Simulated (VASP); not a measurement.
# MnSe (Fm-3m) in VASP: notebook, part 2 of 2

VASP 6.6.1. The steps go on from the part before.

## (3) Single point, PBEsol+U, collinear spin, twin_end start

The input, INCAR:

```
PREC = Accurate ; ENCUT = 520
EDIFF = 1E-6 ; ISMEAR = 0
SIGMA = 0.05 ; LREAL = False
LASPH = True ; NELM = 150
ALGO = Normal ; ISIF = 2
LWAVE = False ; LCHARG = True
ISPIN = 2 ; MAGMOM = 4.62 -4.62 -0.01 0.01
LORBIT = 11 ; LMAXMIX = 4
LDAU = True ; LDAUTYPE = 2
LDAUL = 2 -1 ; LDAUU = 7 0
LDAUJ = 0 0 ; LDAUPRINT = 1
GGA = PS ; LELF = True
LVHAR = True ; NBANDS = 31
```

The input, KPOINTS:

```
regular mesh
0
Gamma
  6 6 6
```

The input, POSCAR:

```
MnSe
1.0
    0.0000000000      2.7239995800      2.7239995800
    5.4479991600      2.7239995800      2.7239995800
    5.4479991600      5.4479991600      0.0000000000
Mn Se
2 2
Direct
    0.0000000000      0.0000000000      0.0000000000
    0.0000000000      0.0000000000      0.5000000000
    0.5000000000      0.5000000000      0.0000000000
    0.5000000000      0.5000000000      0.5000000000
```

Potentials or basis: VASP PAW PBE potentials, release 64 (Mn_pv, Se).

Launch:

```bash
> cat potpaw_PBE.64/Mn_pv/POTCAR potpaw_PBE.64/Se/POTCAR > POTCAR
> mpirun -np 1 vasp_std > vasp.out
```

OUTCAR:

```text
PREC = Accurate
   ENCUT = 520
   EDIFF = 1E-6
   ISMEAR = 0
   LREAL = False
   LASPH = True
   NELM = 150
   ISIF = 2
   ISPIN = 2
   LORBIT = 11
   GGA = PS

 ion  position               nearest neighbor table
   1  0.000  0.000  0.000-   4 2.72   3 2.72   4 2.72   3 2.72   4 2.72   4 2.72
   2  0.000  0.000  0.500-   3 2.72   3 2.72   4 2.72   4 2.72   3 2.72   3 2.72
   3  0.500  0.500  0.000-   2 2.72   1 2.72   2 2.72   1 2.72   2 2.72   2 2.72
   4  0.500  0.500  0.500-   1 2.72   1 2.72   2 2.72   2 2.72   1 2.72   1 2.72

  LATTYP: Found a simple tetragonal cell.
 ALAT       =     3.8523171499
 C/A-ratio  =     1.4142135624

  Lattice vectors:

 A1 = (   0.0000000000,  -2.7239995800,   2.7239995800)
 A2 = (   0.0000000000,  -2.7239995800,  -2.7239995800)
 A3 = (   5.4479991600,   0.0000000000,   0.0000000000)

Analysis of symmetry for initial positions (statically):
=====================================================================
 Subroutine PRICEL returns following result:

  LATTYP: Found a face centered cubic cell.
 ALAT       =     5.4479991600
[... 12 lines left out ...]
 Subroutine GETGRP returns: Found 16 space group operations
 (whereof 16 operations were pure point group operations)
 out of a pool of 16 trial point group operations.

The static configuration has the point symmetry D_4h.

Analysis of symmetry for dynamics (positions and initial velocities):
=====================================================================
 Subroutine PRICEL returns following result:

  LATTYP: Found a face centered cubic cell.
 ALAT       =     5.4479991600
[... 12 lines left out ...]
 Subroutine GETGRP returns: Found 16 space group operations
 (whereof 16 operations were pure point group operations)
 out of a pool of 16 trial point group operations.

The dynamic configuration has the point symmetry D_4h.

Analysis of structural, dynamic, and magnetic symmetry:
=====================================================================
 Subroutine PRICEL returns following result:

  LATTYP: Found a face centered cubic cell.
 ALAT       =     5.4479991600
[... 12 lines left out ...]
 Subroutine GETGRP returns: Found 16 space group operations
 (whereof 16 operations were pure point group operations)
 out of a pool of 16 trial point group operations.

The overall configuration has the point symmetry D_4h.

 Subroutine INISYM returns: Found 16 space group operations
 (whereof 16 operations are pure point group operations),
 and found     2 'primitive' translations

----------------------------------------------------------------------------------------

                                     Primitive cell

  volume of cell :      40.4251
[... 163 lines left out ...]
  o =  0.9425  v =  0.0000 -1.0000 -0.0000  0.0000  0.0000  0.0000  0.0000  0.0000  0.0000  0.0000      0.0000  0.0000  0.0000  0.0000  0.0000  0.0000  0.0000  0.0000  0.0000  0.0000
  o =  0.9611  v =  0.0000 -0.0000  0.5000 -0.0000 -0.8660  0.0000  0.0000  0.0000  0.0000  0.0000      0.0000  0.0000  0.0000  0.0000  0.0000  0.0000  0.0000  0.0000  0.0000  0.0000
  o =  0.9613  v =  0.0000 -0.0000 -0.8660 -0.0000 -0.5000  0.0000  0.0000  0.0000  0.0000  0.0000      0.0000  0.0000  0.0000  0.0000  0.0000  0.0000  0.0000  0.0000  0.0000  0.0000

atom =   2  type =  1  l = 2

 onsite density matrix

spin component  1

  0.0107 -0.0000  0.0000 -0.0000 -0.0000
 -0.0000  0.0106 -0.0000 -0.0000  0.0000
  0.0000 -0.0000  0.0558 -0.0000  0.0005
 -0.0000 -0.0000 -0.0000  0.0107  0.0000
 -0.0000  0.0000  0.0005  0.0000  0.0552

spin component  2

  0.9422  0.0000 -0.0000  0.0000  0.0000
  0.0000  0.9425  0.0000 -0.0000 -0.0000
 -0.0000  0.0000  0.9613  0.0000  0.0001
  0.0000 -0.0000  0.0000  0.9422  0.0000
  0.0000 -0.0000  0.0001  0.0000  0.9611

 occupancies and eigenvectors

  o =  0.0106  v =  0.0000 -1.0000 -0.0000  0.0000  0.0000  0.0000  0.0000  0.0000  0.0000  0.0000      0.0000  0.0000  0.0000  0.0000  0.0000  0.0000  0.0000  0.0000  0.0000  0.0000
  o =  0.0107  v =  0.0000  0.0000 -0.0000  1.0000  0.0000  0.0000  0.0000  0.0000  0.0000  0.0000      0.0000  0.0000  0.0000  0.0000  0.0000  0.0000  0.0000  0.0000  0.0000  0.0000
  o =  0.0107  v =  1.0000  0.0000  0.0000  0.0000  0.0000  0.0000  0.0000  0.0000  0.0000  0.0000      0.0000  0.0000  0.0000  0.0000  0.0000  0.0000  0.0000  0.0000  0.0000  0.0000
  o =  0.0549  v =  0.0000 -0.0000  0.5000  0.0000 -0.8660  0.0000  0.0000  0.0000  0.0000  0.0000      0.0000  0.0000  0.0000  0.0000  0.0000  0.0000  0.0000  0.0000  0.0000  0.0000
  o =  0.0561  v =  0.0000 -0.0000 -0.8660 -0.0000 -0.5000  0.0000  0.0000  0.0000  0.0000  0.0000      0.0000  0.0000  0.0000  0.0000  0.0000  0.0000  0.0000  0.0000  0.0000  0.0000
  o =  0.9422  v =  0.0000  0.0000  0.0000  0.0000  0.0000  1.0000  0.0000  0.0000  0.0000  0.0000      0.0000  0.0000  0.0000  0.0000  0.0000  0.0000  0.0000  0.0000  0.0000  0.0000
  o =  0.9422  v =  0.0000  0.0000  0.0000  0.0000  0.0000  0.0000 -0.0000  0.0000  1.0000 -0.0000      0.0000  0.0000  0.0000  0.0000  0.0000  0.0000  0.0000  0.0000  0.0000  0.0000
  o =  0.9425  v =  0.0000  0.0000  0.0000  0.0000  0.0000  0.0000 -1.0000 -0.0000 -0.0000 -0.0000      0.0000  0.0000  0.0000  0.0000  0.0000  0.0000  0.0000  0.0000  0.0000  0.0000
  o =  0.9611  v =  0.0000  0.0000  0.0000  0.0000  0.0000  0.0000 -0.0000  0.5000 -0.0000 -0.8660      0.0000  0.0000  0.0000  0.0000  0.0000  0.0000  0.0000  0.0000  0.0000  0.0000
  o =  0.9613  v =  0.0000  0.0000  0.0000  0.0000  0.0000  0.0000  0.0000 -0.8660  0.0000 -0.5000      0.0000  0.0000  0.0000  0.0000  0.0000  0.0000  0.0000  0.0000  0.0000  0.0000

 number of electron      38.0000020 magnetization       0.0000000

 Free energy of the ion-electron system (eV)
  ---------------------------------------------------
  ext. energy  EPLUGINS =         0.00000000
  ---------------------------------------------------
  free energy    TOTEN  =       -24.40440449 eV

  energy without entropy =      -24.40440449  energy(sigma->0) =      -24.40440449

 E-fermi :   5.3548     XC(G=0): -10.4554

 val. band max:        5.0865346879   @ k =   0.5000   0.0000   0.0000
 cond. band min:       5.6335791466   @ k =   0.5000   0.5000   0.0000
 fundamental gap:      0.5470444587
 Fermi energy:         5.3548059740

 spin component 1

 k-point     1 :       0.0000    0.0000    0.0000
  band No.  band energies     occupation
      1     -45.5117      1.00000
      2     -45.5083      1.00000
      3     -45.5083      1.00000
      4     -40.5904      1.00000
      5     -40.5867      1.00000
      6     -40.5867      1.00000
[... 1625 lines left out ...]
     30      13.0221      0.00000
     31      13.5600      0.00000

 [... further k-points ...]
[... 5 lines left out ...]
  --------------------------------------------------------------------------------------
  -------------------------------------------------------------------------------------
  Total        1.2056779      1.1691828      1.1691828      0.0000000      0.0000000      0.0000000
  in kB       23.8924547     23.1692454     23.1692454      0.0000000      0.0000000      0.0000000
  external PRESSURE =      23.4103151 kB  Pullay stress =       0.0000000 kB

 VOLUME and BASIS-vectors are now :
 -----------------------------------------------------------------------------
  energy-cutoff  :      520.00
  volume of cell :       80.85
      direct lattice vectors                 reciprocal lattice vectors
     0.000000000  2.723999580  2.723999580    -0.183553626  0.183553626  0.183553626
     5.447999160  2.723999580  2.723999580     0.183553626 -0.183553626  0.183553626
     5.447999160  5.447999160  0.000000000     0.000000000  0.183553626 -0.183553626

 POSITION                                       TOTAL-FORCE (eV/Angst)
 -----------------------------------------------------------------------------------
      0.00000      0.00000      0.00000        -0.000000     -0.000000      0.000000
      2.72400      2.72400      0.00000         0.000000      0.000000     -0.000000
      2.72400      2.72400      2.72400        -0.000000     -0.000000     -0.000000
      5.44800      5.44800      2.72400        -0.000000     -0.000000     -0.000000
 -----------------------------------------------------------------------------------
    total drift:                                0.000000      0.000000      0.000000

  FREE ENERGIE OF THE ION-ELECTRON SYSTEM (eV)
  ---------------------------------------------------
  free  energy   TOTEN  =       -24.4044044896 eV

  energy  without entropy=      -24.4044044896  energy(sigma->0) =      -24.40440449

 total charge

# of ion       s       p       d       tot
------------------------------------------
    1        0.228   6.168   4.875  11.271
    2        0.228   6.168   4.875  11.271
    3        1.441   2.469   0.021   3.931
    4        1.441   2.469   0.021   3.931
--------------------------------------------------
tot          3.337  17.275   9.792  30.404

 magnetization (x)

# of ion       s       p       d       tot
------------------------------------------
    1        0.042   0.036   4.596   4.674
    2       -0.042  -0.036  -4.596  -4.674
    3       -0.004  -0.003  -0.003  -0.010
    4        0.004   0.003   0.003   0.010
--------------------------------------------------
tot          0.000   0.000   0.000   0.000
```

Wall time 5.3 min (1 thread of Intel Xeon Platinum 8488C (Sapphire Rapids), shared host); peak memory 0.42 GiB.

What came out:

| Quantity | Value |
| --- | --- |
| Free energy | -24.4044 eV |
| Pressure | 2.3 GPa |
| Band gap on the k mesh | 0.55 eV |
| Net moment | 0.00 μB per cell |
| Site moments | Mn +4.67, -4.67; Se -0.01, +0.01 μB |
| Valence electrons inside the program's atomic spheres | Mn 11.27; Se 3.93 |

Eigenvalues of the final occupation matrices:
```csv
site,spin,trace,eigenvalues
site 1 d,1,4.75,0.94 0.94 0.94 0.96 0.96
site 1 d,2,0.14,0.01 0.01 0.01 0.05 0.06
site 2 d,1,0.14,0.01 0.01 0.01 0.05 0.06
site 2 d,2,4.75,0.94 0.94 0.94 0.96 0.96
```

Caveat: the PAW data sets were made with another functional, which shifts forces and pressure a little.
